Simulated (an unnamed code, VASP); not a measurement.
**HfS2 in two plane-wave programs**

One calculation is typed for both programs; each brings its own data sets. How far apart do they land? Of the first pair: The structure shown is the start of the unnamed-code relaxation below; VASP solves that cell, so the two are compared at the walk's first step.

Program: the unnamed code. Level of theory: plane waves, with VASP 6.6.1 beside it; RPBE. Results are calculated unless marked as measured.

**1. The starting structure**

The cell holds 3 atoms: 1 Hf and 2 S. Cell: a = 3.551 Å, b = 3.551 Å, c = 29.611 Å, α = 90.0°, β = 90.0°, γ = 120.0°. Vacuum lies along c. The height across the vacuum is the one that the program set for its solve, not the one typed.

**2. The unnamed code: relaxation, RPBE**

The unnamed code runs on its default PAW (the set named soft_2) files.

The two programs are compared at the cell with which this relaxation starts, whose forces are those of its first step.

input.yaml reads:

```yaml
crystal:
  lattice:
    - [3.55073497, 0.0, 0.0]
    - [-1.77536749, 3.07502668, 0.0]
    - [0.0, 0.0, 18.80316428]
  atoms:
    - { symbol: Hf, position: [0.0, 0.0, 0.50009571] }
    - { symbol: S, position: [0.66666667, 0.33333333, 0.57725939] }
    - { symbol: S, position: [0.33333333, 0.66666667, 0.42274061] }
  periodic: [true, true, false]
kpoints:
  mp_grid: { grid: [7, 7, 1] }
scf:
  occupations: { method: fermi_dirac, width: 0.05 }
hamiltonian:
  xc: rpbe
output:
  forces: true
  stress: true
relax:
  f_tol: 0.02
  max_steps: 50
  cell: {}
```

Run with:

```bash
> dft run input.yaml --threads 1 --pin off --max-ram 4096MiB --backend cpu --events-out ev --progress --plain --runs-dir out
```

Numbers of over 12 decimals in the logs are rounded to 6 here.

The program printed:

```text
Warning: crystal.periodic: the lattice vector that does not repeat stood 0.000° off the slab's normal, 18.803 Å along it as the deck builds it. The run solves the slab on a vector along the normal, 29.611 Å long, with every atom where it was (on the deck's vector they left 15.90 Å outside them, and the widest stretch free of ions among them is 1.45 Å). A fractional position that the run reports is one of the run's ce [...]
crystal.periodic: the lattice vector that does not repeat stood 0.000° off the slab's normal, 18.803 Å along it as the deck builds it. The run solves the slab on a vector along the normal, 29.611 Å long, with every atom where it was (on the deck's vector they left 15.90 Å outside them, and the widest stretch free of ions among them is 1.45 Å). A fractional position that the run reports is one of the run's cell, which [...]
Engine: dft, aarch64-unknown-linux-gnu
Pseudopotentials: kind: paw
Pseudopotential: Hf, paw, valence charge 26, recommended cutoff 420 eV (normal), Hf.paw
Pseudopotential: S, paw, valence charge 6, recommended cutoff 420 eV (normal), S.paw
Functional definition: RPBE
  parameter kappa = 0.804
  parameter beta = 0.066725
  exchange = rpbe_x(kappa = kappa, mu = beta*pi^2/3)
  correlation = pbe_c(beta = beta)
Crystal: 3 atoms, lattice volume = 323.310 Å³
Basis set: ecut = 420 eV, 6273 PW (Γ), exchange–correlation on 48×48×400 points (8 copies of the dense FFT grid, shifted against one another)
Bands: 23, of which v1, the nominal top of the filled ones, is band 19 counted from 1 (18 counted from 0)
Symmetry: 6 space group operations
Space group: P3m1 (ITA 156), of the structure as read, at distance tolerance 6.9e-5 Å
k-points: 8 of 49 (time reversal used)
Non-local potential: Hf, projectors of the file, l = 0: 3, l = 1: 2, l = 2: 2, l = 3: 3
Non-local potential: S, projectors of the file, l = 0: 2, l = 1: 2, l = 2: 2
PAW form: soft (Blöchl's): semilocal exchange-correlation on the pseudo side does not see the compensation charge
PAW frozen core: Hf, regenerated for the run's functional, and the local potential with it (the file was generated under x = pbe(κ = 0.804, μ = 0.219515), c = pbe(β = 0.066725))
PAW frozen core: S, regenerated for the run's functional, and the local potential with it (the file was generated under x = pbe(κ = 0.804, μ = 0.219515), c = pbe(β = 0.066725))
PAW one-centre angular grid: Hf, 590 points (default); XC on 64 Gauss nodes
PAW one-centre angular grid: S, 110 points (default); XC on 64 Gauss nodes
Initial density: superposition of atomic densities (neutral atoms: chi_scale 0, normalization atom), corrected by the library's trained network
Initial wavefunctions: pseudopotential atomic-orbital guess
Functional: x = rpbe, c = pbe(β = 0.066725)
[...]
SCF 2 converged in 8 iterations: F = -17549.643856 eV  dr2 = 1.44e-7
relax step   2: F+E_penalty+E_count = -17549.64385590 eV  Δ(F+E_penalty+E_count) = -1.309e-1 eV  max|allowed force component| = 3.171e-1 eV/Å  Δτ_max = 0.0274 Å  P = -0.427 N/m  Ω = 347.148 Å³  energy of the carried Pulay correction = -8.241e-4 eV  fix = [c, alpha, beta]  reactions: c -0.000 N/m  (8 SCF iters, dr2 threshold 3.00e-7 eV, accepted)
[...]
relax step   3: F+E_penalty+E_count = -17549.64808540 eV  Δ(F+E_penalty+E_count) = -4.229e-3 eV  max|allowed force component| = 1.579e-1 eV/Å  Δτ_max = 0.0574 Å  P = -0.208 N/m  Ω = 353.490 Å³  energy of the carried Pulay correction = -1.034e-3 eV  fix = [c, alpha, beta]  reactions: c -0.000 N/m  (8 SCF iters, dr2 threshold 3.00e-7 eV, accepted)
[...]
relax step   4: F+E_penalty+E_count = -17549.65311028 eV  Δ(F+E_penalty+E_count) = -5.025e-3 eV  max|allowed force component| = 1.261e-2 eV/Å  Δτ_max = 0.0232 Å  P = +0.002 N/m  Ω = 349.249 Å³  energy of the carried Pulay correction = -8.939e-4 eV  fix = [c, alpha, beta]  reactions: c +0.000 N/m  (7 SCF iters, dr2 threshold 3.00e-7 eV, accepted)
[...]
relax step   5: F+E_penalty+E_count = -17549.65404619 eV  Δ(F+E_penalty+E_count) = -9.359e-4 eV  max|allowed force component| = 1.214e-2 eV/Å  Δτ_max = 0.0000 Å  P = +0.004 N/m  Ω = 349.249 Å³  fix = [c, alpha, beta]  reactions: c +0.000 N/m  stress off target by 3.71e-3 N/m on what of the cell is left free  SCF on the basis re-selected at this cell (its energy is not comparable with the rows above)  (9 SCF iters)
basis re-selected at this cell: Δ(F+E_penalty+E_count) = -9.359e-4 eV, ΔP = +0.002 N/m vs the last step (what re-selecting the basis moved, of the pressure what is left beyond the Pulay correction that the steps carried, after the strain that the cell walked since its last selection, with what the two solves' SCF thresholds leave and, on support functions, any second-order correction that the steps lacked; it is no measure of the basis error at this ecutwfc). The dense FFT grid was sized anew with the basis: this SCF ran on 25×25×200 points, the steps before it on 24×24×200, so part of this shift can come from that change (see relax.cell in the input reference). [rest of the remark cut]
SCF converged after 9 iterations
Free energy (F): -17549.654046 eV
Harris-Foulkes:  -17549.654046 eV  (|F-HF|=5.46e-11)
Internal energy: -17549.654046 eV  (E = F + TS)
E sigma→0 (E₀):  -17549.654046 eV
Entropy (-TS):   -0.000000 eV (-0.000 meV/atom)
Fermi energy:    -5.702775 eV
--- Per-component energies (eV) ---
  E_band       = -792.085561
  E_kinetic    = 631.417018
  E_local      = -76295.990143  (includes V_loc(G=0)·N_el)
  E_nonlocal   = -1189.720761
  E_hartree    = 37541.629553
  E_xc         = -494.067704
  E_vxc        = -439.198908  (∫ρ·V_xc dr)
  E_paw        = -8145.354990  (= ΣΔE_a)
  E_vpaw       = 1418.148295  (= ΣTr[D̂ρ^β])
  E_aug_tail   = 0.000002  (compensation charges beyond the density's cutoff)
  E_ewald      = 30402.692092
  E_core_change = -0.259113  (= ΣΔE_core)
  E_smearing   = -0.000000  (= −TS)
  E_closure    = 0.000000  (closes the sum)
  Σ components = -17549.654046   (vs F -17549.654046, Δ=0.00e0)
--- Forces (eV/Å), atoms counted from 1 ---
  atom   1  Hf     0.00000000     0.00000000     0.00006585
  atom   2  S      0.00000000    -0.00000000     0.01207575
  atom   3  S     -0.00000000     0.00000000    -0.01214177
  max |Σ_I F_I| component: 1.77e-7 eV/Å
--- 2D stress c σ (N/m, compression-positive) ---
        0.003710       0.000000      -0.000000
        0.000000       0.003710       0.000000
       -0.000000       0.000000       0.000000
  P = ½ c Tr σ = 0.0037 N/m
--- Relaxed structure (4 steps of the walk, 4 accepted, 1 SCFs on fresh bases) ---
  F+E_penalty+E_count = -17549.65404619 eV   max|allowed force component| = 1.214e-2 eV/Å   (the final SCF, on the basis selected at the relaxed cell)
  cell:  # Å, volume = 349.2486 Å³
    - [3.690424, 3.0003190160713003e-9, 0]
    - [-1.845212, 3.196001, 0]
    - [0, 0, 29.610884]
  atoms:
    - { symbol: Hf, position: [0, 0, 0.317524] }
    - { symbol: S, position: [0.666667, 0.333333, 0.366330] }
    - { symbol: S, position: [0.333333, 0.666667, 0.268719] }
```

The job ended after 28 s (1 thread of Arm Neoverse V1, shared host; peak memory 0.44 GiB).

Reading the cycles: dr2 is the Hartree energy of the density residual (eV), the measure of convergence; HF is the Harris–Foulkes estimate of the energy, which meets the free energy F at convergence.

**3. VASP: single point, RPBE, start cell, pair 1**

The same cell, functional, mesh and smearing now go to VASP, with its own data sets.

Lines of VASP's logs that name or quote its potential files are left out.

INCAR reads:

```
SYSTEM = HfS2
PREC = Accurate
ENCUT = 400
EDIFF = 1E-06
NELM = 120
ISMEAR = -1
SIGMA = 0.05
LREAL = .FALSE.
ALGO = Normal
GGA = RP
NBANDS = 17
LASPH = .TRUE.
LORBIT = 11
LWAVE = .FALSE.
LCHARG = .FALSE.
ISIF = 2
LDIPOL = .TRUE.
IDIPOL = 3
DIPOL = 0.5 0.5 0.318
LVHAR = .TRUE.
GGA_COMPAT = .FALSE.
EFERMI = MIDGAP
NELMDL = -8
```

POSCAR reads:

```
HfS2
1.0
    3.5507350000      0.0000000000      0.0000000000
   -1.7753670000      3.0750270000      0.0000000000
    0.0000000000      0.0000000000     29.6108840000
Hf S
1 2
Direct
    0.0000000000      0.0000000000      0.3175650548
    0.6666666667      0.3333333333      0.3665646389
    0.3333333333      0.6666666667      0.2684438938
```

KPOINTS reads:

```
Automatic mesh
0
Gamma
7 7 1
0 0 0
```

Potentials, in the order of the species: Hf_pv and S (PBE family, release 64).

Run with:

```bash
> mpirun -np 1 vasp_std
```

The program printed:

```text
[banner, memory and clock lines left out]
running    1 mpi-ranks, on    1 nodes
 distrk:  each k-point on    1 cores,    1 groups
 distr:  one band on    1 cores,    1 groups

 POSCAR found type information on POSCAR HfS
 POSCAR found :  2 types and       3 ions
|                                                                             |
|               ----> ADVICE to this user running VASP <----                  |
|                                                                             |
|     You enforced a specific xc type in the INCAR file but a different       |
|     [... a line on the potential file left out ...]
|     I HOPE YOU KNOW WHAT YOU ARE DOING!                                     |
|                                                                             |

 LDA part: xc-table for (Slater+PW92), standard interpolation
 POSCAR, INCAR and KPOINTS ok, starting setup
 FFT: planning ... GRIDC
 FFT: planning ... GRID_SOFT
 FFT: planning ... GRID
 WAVECAR not read
 entering main loop
       N       E                     dE             d eps       ncg     rms          rms(c)
DAV:   1     0.108236877584E+03    0.10824E+03   -0.81856E+03   336   0.736E+02
DAV:   2    -0.937432541283E+01   -0.11761E+03   -0.11373E+03   353   0.165E+02
DAV:   3    -0.233494495794E+02   -0.13975E+02   -0.13932E+02   382   0.568E+01
DAV:   4    -0.235545793987E+02   -0.20513E+00   -0.20464E+00   375   0.877E+00
DAV:   5    -0.235603833315E+02   -0.58039E-02   -0.58024E-02   407   0.139E+00
DAV:   6    -0.235605810390E+02   -0.19771E-03   -0.19768E-03   384   0.255E-01
DAV:   7    -0.235605909358E+02   -0.98968E-05   -0.98965E-05   432   0.547E-02
DAV:   8    -0.235605913995E+02   -0.46372E-06   -0.46374E-06   360   0.110E-02    0.535E+01
DAV:   9    -0.219728721347E+02    0.15877E+01   -0.44192E+00   322   0.103E+01    0.389E+01
DAV:  10    -0.220144662271E+02   -0.41594E-01   -0.25468E+00   379   0.911E+00    0.814E+00
DAV:  11    -0.218731457253E+02    0.14132E+00   -0.61773E-01   355   0.447E+00    0.264E+00
DAV:  12    -0.218701816658E+02    0.29641E-02   -0.46633E-02   404   0.129E+00    0.641E-01
DAV:  13    -0.218691666730E+02    0.10150E-02   -0.48918E-03   376   0.365E-01    0.499E-01
DAV:  14    -0.218681037227E+02    0.10630E-02   -0.93264E-04   398   0.163E-01    0.119E-01
[...]
DAV:  20    -0.218683579163E+02   -0.69598E-04   -0.25570E-06   348   0.635E-03    0.491E-03
DAV:  21    -0.218683889435E+02   -0.31027E-04   -0.10363E-06   318   0.359E-03    0.359E-03
DAV:  22    -0.218684088897E+02   -0.19946E-04   -0.99005E-07   276   0.275E-03    0.510E-03
DAV:  23    -0.218684150057E+02   -0.61160E-05   -0.17288E-07   311   0.130E-03    0.179E-03
DAV:  24    -0.218684201391E+02   -0.51334E-05   -0.16476E-07   299   0.110E-03    0.163E-03
DAV:  25    -0.218684214733E+02   -0.13342E-05   -0.17641E-08   304   0.438E-04    0.141E-03
DAV:  26    -0.218684227397E+02   -0.12664E-05   -0.20020E-08   289   0.413E-04    0.746E-05
DAV:  27    -0.218684229622E+02   -0.22254E-06   -0.20784E-09   295   0.167E-04
   1 F= -.21868423E+02 E0= -.21868422E+02  d E =-.144446E-05
```

Parts of OUTCAR (step 3):

```text
ion  position               nearest neighbor table
   1  0.000  0.000  0.318-   2 2.51   2 2.51   2 2.51   3 2.51   3 2.51   3 2.51
   2  0.667  0.333  0.367-   1 2.51   1 2.51   1 2.51
   3  0.333  0.667  0.268-   1 2.51   1 2.51   1 2.51

  LATTYP: Found a hexagonal cell.
 ALAT       =     3.5507350000
 C/A-ratio  =     8.3393674831

 Subroutine GETGRP returns: Found  6 space group operations
 (whereof  6 operations were pure point group operations)

The static configuration has the point symmetry C_3v.

 Found      8 irreducible k-points:

   k-points           NKPTS =      8   k-points in BZ     NKDIM =      8   number of bands    NBANDS=     17

   dimension x,y,z NGX =    24 NGY =   24 NGZ =  196
   dimension x,y,z NGXF=    48 NGYF=   48 NGZF=  392

   ENCUT  =  400.0 eV  29.40 Ry    5.42 a.u.   5.79  5.79 48.29*2*pi/ulx,y,z

   NELECT =      22.0000    total number of electrons

 k-points in reciprocal lattice and weights: Automatic mesh
   0.00000000  0.00000000  0.00000000       0.020
   0.14285714 -0.00000000  0.00000000       0.122
   0.28571429 -0.00000000  0.00000000       0.122
   0.42857143 -0.00000000  0.00000000       0.122
   0.14285714  0.14285714  0.00000000       0.122
   0.28571429  0.14285714  0.00000000       0.245
   0.42857143  0.14285714  0.00000000       0.122
   0.28571429  0.28571429  0.00000000       0.122

 dipolmoment           0.000000      0.000000     -0.000750 electrons x Angstroem

 average (electrostatic) potential at core
       1 -46.6439       2 -94.7430       3 -94.7328

 E-fermi :  -3.6348

 k-point     1 :       0.0000    0.0000    0.0000
  band No.  band energies     occupation
    ...
      7      -6.8867      2.00000
      8      -6.8867      2.00000
      9      -5.2780      2.00000
     10      -4.1941      1.99997
     11      -4.1940      1.99997
     12      -2.0870      0.00000
     13      -2.0870      0.00000
     14      -1.4253      0.00000
     15       1.1244      0.00000
     16       1.4920      0.00000
    ...

 k-point     2 :       0.1429   -0.0000    0.0000
  band No.  band energies     occupation
    ...
      7      -7.3627      2.00000
      8      -6.7708      2.00000
      9      -5.4768      2.00000
     10      -4.8783      2.00000
     11      -4.6958      2.00000
     12      -2.1882      0.00000
     13      -1.4262      0.00000
     14      -1.0025      0.00000
     15       0.8539      0.00000
     16       1.5495      0.00000
    ...

 k-point     3 :       0.2857   -0.0000    0.0000
  band No.  band energies     occupation
    ...
      7      -7.5806      2.00000
      8      -6.9738      2.00000
      9      -6.6351      2.00000
     10      -5.2059      2.00000
     11      -5.0087      2.00000
     12      -2.7128      0.00000
     13      -0.5112      0.00000
     14      -0.3044      0.00000
     15       1.2369      0.00000
     16       1.7684      0.00000
    ...

  Total        3.5945131      3.5945138      1.8274438      0.0000006      0.0000000     -0.0000000
  in kB       17.8127955     17.8127989      9.0559924      0.0000029      0.0000000     -0.0000000
  external PRESSURE =      14.8938623 kB  Pullay stress =       0.0000000 kB

  energy-cutoff  :      400.00
  volume of cell :      323.31
      direct lattice vectors                 reciprocal lattice vectors
     3.550735000  0.000000000  0.000000000     0.281631831  0.162600153  0.000000000
    -1.775367000  3.075027000  0.000000000     0.000000000  0.325200397  0.000000000
     0.000000000  0.000000000 29.610884000     0.000000000  0.000000000  0.033771366

 POSITION                                       TOTAL-FORCE (eV/Angst)
 -----------------------------------------------------------------------------------
      0.00000      0.00000      9.40338         0.000000     -0.000000     -0.036151
      1.77537      1.02501     10.85430        -0.000000      0.000000      0.657589
      0.00000      2.05002      7.94886        -0.000000      0.000000     -0.621437
 -----------------------------------------------------------------------------------
    total drift:                               -0.000000      0.000000     -0.000125

  FREE ENERGIE OF THE ION-ELECTRON SYSTEM (eV)
  ---------------------------------------------------
  free  energy   TOTEN  =       -21.8684229622 eV

  energy  without entropy=      -21.8684215178  energy(sigma->0) =      -21.86842224

 vacuum level on the upper side and lower side of the slab         1.946         1.958

 total charge
# of ion       s       p       d       tot
------------------------------------------
    1        0.320   6.564   1.482   8.366
    2        1.346   2.460   0.000   3.806
    3        1.346   2.459   0.000   3.804
--------------------------------------------------
tot          3.011  11.483   1.482  15.976

[... 3 further parts left out ...]
```

(Continued in part 2 of 2.)

[Lines on the potential files, build, host, timing and source positions are cut from VASP's logs without a mark.]

[Logs are printed without paths, hosts, clocks, repeated set-up lines and the standing remarks that a program may print on its own settings, such as how far it seeks lower states.]

[Hosts, paths, dates, database ids (printed as entryN), source tags and the programs' standing remarks are cut or masked in the printed files.]

[VASP runs that did not converge can be left out without a line of their own.]
